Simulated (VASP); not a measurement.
The system is TlIO3.

```
Tl I O
1.0
     4.24967    0.00000    0.00000
     0.00000    4.24967    0.00000
     0.00000    0.00000    4.24967
Tl I O
1 1 3
Direct
  0.00000 0.00000 0.00000
  0.50000 0.50000 0.50000
  0.00000 0.50000 0.50000
  0.50000 0.50000 0.00000
  0.50000 0.00000 0.50000
```

The cell comes from a database or a generator and needn't be the stable form of this composition.

| Item | Value |
| --- | --- |
| Program | VASP 6.6.1 |
| Task | single point |
| Functional | PBE |
| Potentials or basis | VASP PAW PBE potentials, release 64 (Tl_d, I, O) |
| Cutoff | 520 eV |
| k mesh | 6 × 6 × 6 |
| Occupations | fermi-dirac, width 0.05 eV |
| Spin | no spin polarisation |

On this cell: pressure 0.2 GPa; largest force zero by symmetry; band gap on the k mesh none (metal or under the smearing width).

The same run follows on a disturbed copy (atoms moved at random, drawn with an rms of 0.05 Å):

```
Tl I O
1.0
     4.24967    0.00000    0.00000
     0.00000    4.24967    0.00000
     0.00000    0.00000    4.24967
Tl I O
1 1 3
Direct
  0.00126 0.99223 0.00018
  0.49991 0.50201 0.50090
  0.99945 0.50045 0.50339
  0.50200 0.48736 0.98204
  0.49733 0.99646 0.49957
```

Problem. What does the disturbed cell give?

Solution. The energy (extrapolated to zero smearing) moves by -8.7 meV/atom; pressure 0.4 GPa; largest force 1.145 eV/Å; band gap on the k mesh none (metal or under the smearing width).

Forces in eV/Å, atoms in the order of the input:
```
Tl  -0.014  0.085 -0.015
I    0.038  0.200  1.127
O   -0.024  0.005 -0.088
O   -0.018  0.104 -0.968
O    0.018 -0.394 -0.055
```

Stress tensor (GPa, compression positive):
```
 0.07  0.02 -0.06
 0.02  0.18  0.26
-0.06  0.26  1.10
```

The energy falls, though the first cell shows no forces: that form is unstable against this distortion, unless noise or another electronic state is at work.

Of two timed runs behind this (PBE single point; inputs of 5 atoms), the shorter took 76 s of wall time and the longer 4.8 min, on one MPI rank of AMD EPYC 7R13 (Zen 3). Launch command: `mpirun -np 1 vasp_std > vasp.out`. The hosts were shared with other jobs, which can slow a run.
